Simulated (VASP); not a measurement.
# YZn (Pm-3m) in VASP: a series of runs

Runs on YZn. Level: PBEsol. Tasks: single point.

Everything below comes from runs of VASP 6.6.1. Logs are shortened: lines on timing, memory, paths and dates and some standing lists are left out, and cuts for length are marked.

## (1) The cell of the first run

Symmetry: Pm-3m, No. 221, cubic system. The conventional cell has a = 3.560 Å, b = 3.560 Å, c = 3.560 Å, α = 90.00°, β = 90.00°, γ = 90.00°. Within 4.1 Å of Y (site symmetry m-3m) lie 8 Zn at 3.08 Å and 6 Y at 3.56 Å. Within 4.1 Å of Zn (site symmetry m-3m) lie 8 Y at 3.08 Å and 6 Zn at 3.56 Å.

## (2) Single point, PBEsol

The input, INCAR:

```
  PREC = Accurate
  ENCUT = 520
  EDIFF = 1E-7
  ISMEAR = -1
  SIGMA = 0.1
  LREAL = F
  LASPH = T
  NELM = 60
  ALGO = Normal
  ISIF = 2
  LWAVE = F
  LCHARG = F
  GGA = PS
  NBANDS = 18
```

The input, KPOINTS:

```
Automatic mesh
0
Gamma
  7 7 7
```

The input, POSCAR:

```
YZn
1.0
    3.5600000000      0.0000000000      0.0000000000
    0.0000000000      3.5600000000      0.0000000000
    0.0000000000      0.0000000000      3.5600000000
Y Zn
1 1
Direct
    0.0000000000      0.0000000000      0.0000000000
    0.5000000000      0.5000000000      0.5000000000
```

Potentials or basis: VASP PAW PBE potentials, release 64 (Y_sv, Zn).

Run with:

```console
cat potpaw_PBE.64/Y_sv/POTCAR potpaw_PBE.64/Zn/POTCAR > POTCAR
mpirun -np 1 vasp_std > vasp.out
```

OUTCAR:

```text
PREC = Accurate
   ENCUT = 520
   EDIFF = 1E-7
   ISMEAR = -1
   LREAL = F
   LASPH = T
   NELM = 60
   ISIF = 2
   GGA = PS

 ion  position               nearest neighbor table
   1  0.000  0.000  0.000-   2 3.08   2 3.08   2 3.08   2 3.08   2 3.08   2 3.08   2 3.08   2 3.08

   2  0.500  0.500  0.500-   1 3.08   1 3.08   1 3.08   1 3.08   1 3.08   1 3.08   1 3.08   1 3.08

  LATTYP: Found a simple cubic cell.
 ALAT       =     3.5600000000

  Lattice vectors:

 A1 = (   3.5600000000,   0.0000000000,   0.0000000000)
 A2 = (   0.0000000000,   3.5600000000,   0.0000000000)
 A3 = (   0.0000000000,   0.0000000000,   3.5600000000)

Analysis of symmetry for initial positions (statically):
=====================================================================
 Subroutine PRICEL returns:
 Original cell was already a primitive cell.

 Routine SETGRP: Setting up the symmetry group for a
 simple cubic supercell.

 Subroutine GETGRP returns: Found 48 space group operations
 (whereof 48 operations were pure point group operations)
 out of a pool of 48 trial point group operations.

The static configuration has the point symmetry O_h .

Analysis of symmetry for dynamics (positions and initial velocities):
=====================================================================
 Subroutine PRICEL returns:
 Original cell was already a primitive cell.

 Routine SETGRP: Setting up the symmetry group for a
 simple cubic supercell.

 Subroutine GETGRP returns: Found 48 space group operations
 (whereof 48 operations were pure point group operations)
 out of a pool of 48 trial point group operations.

The dynamic configuration has the point symmetry O_h .

 Subroutine INISYM returns: Found 48 space group operations
 (whereof 48 operations are pure point group operations),
 and found     1 'primitive' translations

----------------------------------------------------------------------------------------

                                     Primitive cell

  volume of cell :      45.1180

  direct lattice vectors                    reciprocal lattice vectors
     3.560000000  0.000000000  0.000000000     0.280898876  0.000000000  0.000000000
     0.000000000  3.560000000  0.000000000     0.000000000  0.280898876  0.000000000
[... 74 lines left out ...]
   ISPIN  =      1    spin polarized calculation?
   LNONCOLLINEAR =      F non collinear calculations
   LSORBIT =      F    spin-orbit coupling
   LASPH  =      T    aspherical Exc in radial PAW
   ENCUT  =  520.0 eV  38.22 Ry    6.18 a.u.   6.62  6.62  6.62*2*pi/ulx,y,z
   NELM   =     60;   NELMIN=  2; NELMDL= -5     # of ELM steps
   EDIFF  = 0.1E-06   stopping-criterion for ELM
   LREAL  =      F    real-space projection
   EDIFFG = 0.1E-05   stopping-criterion for IOM
   NSW    =      0    number of steps for IOM
   IBRION =     -1    ionic relax: 0-MD 1-quasi-New 2-CG
   NFREE  =      0    steps in history (QN), initial steepest desc. (CG)
   ISIF   =      2    stress and relaxation
   ISYM   =      2    0-nonsym 1-usesym 2-fastsym
   POTIM  = 0.5000    time-step for ionic-motion
   TEBEG  =    0.0;   TEEND  =   0.0 temperature during run
   PSTRESS=    0.0 pullay stress
   NELECT =      23.0000    total number of electrons
   NUPDOWN=      -1.0000    fix difference up-down
   EMIN   =  10.00;   EMAX   =-10.00  energy-range for DOS
   EFERMI =   0.00;   METHOD = LEGACY
   ISMEAR =    -1;   SIGMA  =   0.10  broadening in eV -4-tet -1-fermi 0-gaus
   EFERMI_NEDOS =   21; number of points for ismear=-14 and -15
   IALGO  =     38    algorithm
   IMIX   =      4    mixing-type and parameters
     AMIX     =   0.40;   BMIX     =  1.00
     AMIX_MAG =   1.60;   BMIX_MAG =  1.00
  volume/ion in A,a.u.               =      22.56       152.24
  Fermi-wavevector in a.u.,A,eV,Ry     =   1.307778  2.471343 23.269826  1.710284
  Thomas-Fermi vector in A             =   2.438490
   LORBIT       =      0    0 simple, 1 ext, 2 COOP (PROOUT), +10 PAW based schemes
   GGA     = PS    functional components
   LHFCALC =     F    Hartree Fock is set to
   AEXX    =    0.0000 exact exchange contribution
   IVDW    =     0    specifies the selected vdW correction
   LEPSILON=     F    determine dielectric tensor
   LRPA    =     F    only Hartree local field effects (RPA)
 non-spin polarized calculation
  energy-cutoff  :      520.00
  volume of cell :       45.12
 maximum number of plane-waves:      1235
 NGX is ok and might be reduce to    28
   NGX = 13   NGY = 13   NGZ = 13

 number of electron      23.0000004 magnetization

 Free energy of the ion-electron system (eV)
  ---------------------------------------------------
  ext. energy  EPLUGINS =         0.00000000
  ---------------------------------------------------
  free energy    TOTEN  =        -9.16160963 eV

  energy without entropy =       -9.09764533  energy(sigma->0) =       -9.12962748

 E-fermi :   3.0814     XC(G=0): -10.5296

 val. band max:        3.0510167220   @ k =   0.1429   0.1429   0.0000
 cond. band min:       3.1206165908   @ k =   0.1429   0.0000   0.0000
 fundamental gap:      0.0695998688
 Fermi energy:         3.0814028428

 k-point     1 :       0.0000    0.0000    0.0000
  band No.  band energies     occupation
      1     -39.5087      2.00000
      2     -19.3792      2.00000
      3     -19.3792      2.00000
      4     -19.3792      2.00000
      5      -3.9759      2.00000
      6      -3.9759      2.00000
[... 397 lines left out ...]
      5      -3.8900      2.00000
      6      -3.8726      2.00000
[... 10 lines left out ...]
     17       9.8517      0.00000
     18       9.8517      0.00000

------------------------ aborting loop because EDIFF is reached ----------------------------------------

  FORCE on cell =-STRESS in cart. coord.  units (eV):
  Direction    XX          YY          ZZ          XY          YZ          ZX
  --------------------------------------------------------------------------------------
  -------------------------------------------------------------------------------------
  Total       -0.5951761     -0.5951761     -0.5951761      0.0000000     -0.0000000      0.0000000
  in kB      -21.1351875    -21.1351875    -21.1351875      0.0000000     -0.0000000      0.0000000
  external PRESSURE =     -21.1351875 kB  Pullay stress =       0.0000000 kB

 VOLUME and BASIS-vectors are now :
 -----------------------------------------------------------------------------
  energy-cutoff  :      520.00
  volume of cell :       45.12
      direct lattice vectors                 reciprocal lattice vectors
     3.560000000  0.000000000  0.000000000     0.280898876  0.000000000  0.000000000
     0.000000000  3.560000000  0.000000000     0.000000000  0.280898876  0.000000000
     0.000000000  0.000000000  3.560000000     0.000000000  0.000000000  0.280898876

 POSITION                                       TOTAL-FORCE (eV/Angst)
 -----------------------------------------------------------------------------------
      0.00000      0.00000      0.00000         0.000000      0.000000      0.000000
      1.78000      1.78000      1.78000         0.000000      0.000000      0.000000
 -----------------------------------------------------------------------------------
    total drift:                                0.000000      0.000000      0.000000

  FREE ENERGIE OF THE ION-ELECTRON SYSTEM (eV)
  ---------------------------------------------------
  free  energy   TOTEN  =        -9.1616096298 eV

  energy  without entropy=       -9.0976453324  energy(sigma->0) =       -9.12962748
```

OSZICAR:

```text
N       E                     dE             d eps       ncg     rms          rms(c)
DAV:   1     0.110704551285E+03    0.11070E+03   -0.11571E+04   720   0.150E+03
DAV:   2    -0.392223221930E+01   -0.11463E+03   -0.11181E+03   770   0.311E+02
DAV:   3    -0.952546475829E+01   -0.56032E+01   -0.55510E+01   936   0.651E+01
DAV:   4    -0.966913836421E+01   -0.14367E+00   -0.14316E+00   944   0.778E+00
DAV:   5    -0.967222018014E+01   -0.30818E-02   -0.30786E-02   904   0.973E-01    0.289E+01
DAV:   6    -0.923290474377E+01    0.43932E+00   -0.11718E+00   908   0.144E+01    0.175E+01
DAV:   7    -0.918417456595E+01    0.48730E-01   -0.63878E-01  1012   0.634E+00    0.381E+00
DAV:   8    -0.916571643149E+01    0.18458E-01   -0.10320E-01   898   0.396E+00    0.823E-01
DAV:   9    -0.916169627025E+01    0.40202E-02   -0.29430E-02   776   0.129E+00    0.185E-01
DAV:  10    -0.916162563788E+01    0.70632E-04   -0.21572E-03   802   0.288E-01    0.808E-02
DAV:  11    -0.916160905716E+01    0.16581E-04   -0.15141E-04  1006   0.100E-01    0.164E-02
DAV:  12    -0.916161017706E+01   -0.11199E-05   -0.44956E-06   822   0.162E-02    0.208E-02
DAV:  13    -0.916160944038E+01    0.73669E-06   -0.23125E-06   944   0.104E-02    0.387E-03
DAV:  14    -0.916160957104E+01   -0.13066E-06   -0.92394E-08   576   0.229E-03    0.246E-03
DAV:  15    -0.916160962980E+01   -0.58764E-07   -0.24722E-08   422   0.109E-03
   1 F= -.91616096E+01 E0= -.91296275E+01  d E =-.639643E-01
```

Run time: 11 s. Hardware: 1 thread of Intel Xeon Platinum 8559C (Emerald Rapids), shared host; peak memory 0.17 GiB.

What came out:

- Free energy: -9.1616 eV
- Pressure: -2.1 GPa

Levels at points of the mesh, in eV from the Fermi level:
```
           k point  band 10  band 11  band 12  band 13  band 14  band 15
(0.00, 0.00, 0.00)    -6.86    -0.03    -0.03     4.32     4.32     4.32
```

Caveat: the PAW data sets were made with another functional, which shifts forces and pressure a little.

## (3) Single point, PBEsol

This run uses another cell than the first one, of 23.12 Å³/atom, 1.025 times its volume.

The input, INCAR:

```
SYSTEM = YZn
PREC     = Accurate       ! precision mode
ENCUT    = 520            ! plane-wave cutoff, eV
EDIFF    = 1E-6           ! SCF threshold, eV
ISMEAR   = -1             ! smearing method
SIGMA    = 0.1            ! smearing width, eV
LREAL    = .FALSE.        ! projectors in reciprocal space
LASPH    = .TRUE.         ! aspherical terms in the spheres
NELM     = 60             ! most SCF steps
ALGO     = Normal         ! electronic algorithm
ISIF     = 2              ! what is computed and relaxed
LWAVE    = .FALSE.        ! write WAVECAR
LCHARG   = .FALSE.        ! write CHGCAR
GGA      = PS             ! functional
NBANDS   = 18             ! bands
```

The input, KPOINTS:

```
regular mesh
0
G
  7 7 7
  0 0 0
```

The input, POSCAR:

```
YZn
1.0
    3.5894228219      0.0000000000      0.0000000000
    0.0000000000      3.5894228219      0.0000000000
    0.0000000000      0.0000000000      3.5894228219
Y Zn
1 1
Direct
    0.0000000000      0.0000000000      0.0000000000
    0.5000000000      0.5000000000      0.5000000000
```

Potentials or basis: VASP PAW PBE potentials, release 64 (Y_sv, Zn).

Run with:

```console
cat potpaw_PBE.64/Y_sv/POTCAR potpaw_PBE.64/Zn/POTCAR > POTCAR
mpirun -np 1 vasp_std > vasp.out
```

OUTCAR:

```text
SYSTEM = YZn
   PREC = Accurate
   ENCUT = 520
   EDIFF = 1E-6
   ISMEAR = -1
   LREAL = .FALSE.
   LASPH = .TRUE.
   NELM = 60
   ISIF = 2
   GGA = PS

 ion  position               nearest neighbor table
   1  0.000  0.000  0.000-   2 3.11   2 3.11   2 3.11   2 3.11   2 3.11   2 3.11   2 3.11   2 3.11

   2  0.500  0.500  0.500-   1 3.11   1 3.11   1 3.11   1 3.11   1 3.11   1 3.11   1 3.11   1 3.11

  LATTYP: Found a simple cubic cell.
 ALAT       =     3.5894228219

[... 601 lines left out ...]

------------------------ aborting loop because EDIFF is reached ----------------------------------------

  FORCE on cell =-STRESS in cart. coord.  units (eV):
  Direction    XX          YY          ZZ          XY          YZ          ZX
  --------------------------------------------------------------------------------------
  -------------------------------------------------------------------------------------
  Total       -1.0021962     -1.0021962     -1.0021962      0.0000000      0.0000000     -0.0000000
  in kB      -34.7207797    -34.7207797    -34.7207797      0.0000000      0.0000000     -0.0000000
  external PRESSURE =     -34.7207797 kB  Pullay stress =       0.0000000 kB

 VOLUME and BASIS-vectors are now :
 -----------------------------------------------------------------------------
  energy-cutoff  :      520.00
  volume of cell :       46.25
      direct lattice vectors                 reciprocal lattice vectors
     3.589422822  0.000000000  0.000000000     0.278596323  0.000000000  0.000000000
     0.000000000  3.589422822  0.000000000     0.000000000  0.278596323  0.000000000
     0.000000000  0.000000000  3.589422822     0.000000000  0.000000000  0.278596323

 POSITION                                       TOTAL-FORCE (eV/Angst)
 -----------------------------------------------------------------------------------
      0.00000      0.00000      0.00000         0.000000      0.000000      0.000000
      1.79471      1.79471      1.79471         0.000000      0.000000      0.000000
 -----------------------------------------------------------------------------------
    total drift:                                0.000000      0.000000      0.000000

  FREE ENERGIE OF THE ION-ELECTRON SYSTEM (eV)
  ---------------------------------------------------
  free  energy   TOTEN  =        -9.1418841249 eV

  energy  without entropy=       -9.0777271401  energy(sigma->0) =       -9.10980563
```

OSZICAR:

```text
N       E                     dE             d eps       ncg     rms          rms(c)
DAV:   1     0.110044307193E+03    0.11004E+03   -0.11581E+04   720   0.149E+03
DAV:   2    -0.406324900386E+01   -0.11411E+03   -0.11171E+03   750   0.310E+02
DAV:   3    -0.952907734236E+01   -0.54658E+01   -0.54133E+01   926   0.642E+01
DAV:   4    -0.965692963540E+01   -0.12785E+00   -0.12750E+00   978   0.747E+00
DAV:   5    -0.965847091511E+01   -0.15413E-02   -0.15410E-02   956   0.735E-01    0.280E+01
DAV:   6    -0.921473283327E+01    0.44374E+00   -0.11436E+00   898   0.139E+01    0.170E+01
DAV:   7    -0.916430152463E+01    0.50431E-01   -0.65405E-01  1004   0.609E+00    0.375E+00
DAV:   8    -0.914611312629E+01    0.18188E-01   -0.10137E-01   910   0.382E+00    0.807E-01
DAV:   9    -0.914196494439E+01    0.41482E-02   -0.29674E-02   776   0.130E+00    0.160E-01
DAV:  10    -0.914189761049E+01    0.67334E-04   -0.20746E-03   792   0.278E-01    0.620E-02
DAV:  11    -0.914188367463E+01    0.13936E-04   -0.13853E-04  1026   0.933E-02    0.201E-02
DAV:  12    -0.914188484451E+01   -0.11699E-05   -0.42082E-06   770   0.162E-02    0.192E-02
DAV:  13    -0.914188412486E+01    0.71965E-06   -0.20218E-06   648   0.962E-03
   1 F= -.91418841E+01 E0= -.91098056E+01  d E =-.641570E-01
```

stdout:

```text
POSCAR found type information on POSCAR Y Zn
 POSCAR found :  2 types and       2 ions
 scaLAPACK will be used
 -----------------------------------------------------------------------------
|                                                                             |
|                                                                             |
|     You enforced a specific xc type in the INCAR file but a different       |
|     I HOPE YOU KNOW WHAT YOU ARE DOING!                                     |
|                                                                             |
 -----------------------------------------------------------------------------

 LDA part: xc-table for (Slater+PW92), standard interpolation
 POSCAR, INCAR and KPOINTS ok, starting setup
 FFT: planning ... GRIDC
 FFT: planning ... GRID_SOFT
 FFT: planning ... GRID
 WAVECAR not read
 entering main loop
```

It took 9.1 s on 1 thread of Intel Xeon Platinum 8559C (Emerald Rapids), shared host; peak memory 0.18 GiB.

What came out:

```yaml
Free_energy: -9.1419 eV
Pressure: -3.5 GPa
```

Caveat: the PAW data sets were made with another functional, which shifts forces and pressure a little.

## (4) Single point, PBEsol

This run uses another cell than the first one, of 23.69 Å³/atom, 1.050 times its volume.

The input, INCAR:

```
SYSTEM = YZn
  PREC = Accurate
  ENCUT = 520
  EDIFF = 1E-6
  ISMEAR = -1
  SIGMA = 0.1
  LREAL = .FALSE.
  LASPH = .TRUE.
  NELM = 60
  ALGO = Normal
  ISIF = 2
  LWAVE = .FALSE.
  LCHARG = .FALSE.
  GGA = PS
  NBANDS = 18
```

The input, KPOINTS:

```
Automatic mesh
0
G
  7 7 7
  0 0 0
```

The input, POSCAR:

```
YZn
1.0
    3.6183710303      0.0000000000      0.0000000000
    0.0000000000      3.6183710303      0.0000000000
    0.0000000000      0.0000000000      3.6183710303
Y Zn
1 1
Direct
    0.0000000000      0.0000000000      0.0000000000
    0.5000000000      0.5000000000      0.5000000000
```

Run with:

```console
cat potpaw_PBE.64/Y_sv/POTCAR potpaw_PBE.64/Zn/POTCAR > POTCAR
mpirun -np 1 vasp_std > vasp.out
```

It took 9.1 s on 1 thread of Intel Xeon Platinum 8559C (Emerald Rapids), shared host; peak memory 0.18 GiB.

It converged, with:

```yaml
Free_energy: -9.1131 eV
Pressure: -4.7 GPa
```

Levels at points of the mesh, in eV from the Fermi level:
| k point | band 10 | band 11 | band 12 | band 13 | band 14 | band 15 |
| --- | --- | --- | --- | --- | --- | --- |
| (0.00, 0.00, 0.00) | -6.81 | -0.01 | -0.01 | 4.09 | 4.09 | 4.09 |

Caveat: the PAW data sets were made with another functional, which shifts forces and pressure a little.

(Part 1 of 2 ends here.)
